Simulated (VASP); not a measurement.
CsGeI3:

```
I Cs Ge
1.0
     4.20863    2.42985    3.56159
    -4.20863    2.42985    3.56159
     0.00000   -4.85971    3.56159
I Cs Ge
3 1 1
Direct
  0.50693 0.99874 0.50693
  0.50693 0.50693 0.99874
  0.99874 0.50693 0.50693
  0.01000 0.01000 0.01000
  0.53943 0.53943 0.53943
```

```yaml
Program: VASP 6.6.1
Task: relaxation of cell and atoms
Functional: PBE
Potentials_or_basis: VASP PAW PBE potentials, release 64 (I, Cs_sv, Ge_d)
Cutoff: 600 eV
k_mesh: 3 × 3 × 3
Occupations: fermi-dirac, width 0.1 eV
Spin: no spin polarisation
```

At the start: pressure 0.3 GPa; volume 43.71 Å³/atom.

**Question.** How do energy, volume and symmetry change on relaxing?

**Answer.** Over 13 steps the energy falls by 4.7 meV/atom and the volume is 42.56 Å³/atom (-2.6 %); space group R3m (No. 160, to 0.05 Å).

Step by step:
| step | energy change (eV) | largest force (eV/Å) | pressure (GPa) | volume (Å³) |
| --- | --- | --- | --- | --- |
| 1 | 0.0000 | 0.2798 | 0.30 | 218.53 |
| 2 | -0.0089 | 0.1494 | -0.02 | 221.15 |
| 3 | -0.0098 | 0.0937 | -0.17 | 222.42 |
| 4 | -0.0123 | 0.0887 | -0.15 | 221.31 |
| 5 | -0.0180 | 0.0769 | -0.05 | 218.01 |
| 6 | -0.0198 | 0.0772 | 0.23 | 211.49 |
| 7 | -0.0207 | 0.0774 | 0.11 | 213.93 |
| 8 | -0.0222 | 0.0320 | -0.05 | 214.70 |
| 9 | -0.0222 | 0.0329 | -0.05 | 214.73 |
| 10 | -0.0229 | 0.0262 | -0.02 | 213.97 |
| 11 | -0.0235 | 0.0113 | 0.06 | 212.31 |
| 12 | -0.0237 | 0.0082 | -0.05 | 213.05 |
| 13 | -0.0237 | 0.0087 | 0.02 | 212.80 |

Final structure:
```
CELL_PARAMETERS angstrom
4.21438 2.43317 3.45873
-4.21438 2.43317 3.45873
0.00000 -4.86635 3.45873
ATOMIC_POSITIONS crystal
I 0.50958 0.00836 0.50958
I 0.50958 0.50958 0.00836
I 0.00836 0.50958 0.50958
Cs 0.01013 0.01013 0.01013
Ge 0.52439 0.52439 0.52439
```

The PBE cell relaxation behind this (5 atoms in its input) took 2.5 min of wall time on one MPI rank of Intel Xeon 6975P-C (Granite Rapids). Launch command: `mpirun -np 1 vasp_std > vasp.out`. The host was shared, so the time is rough.
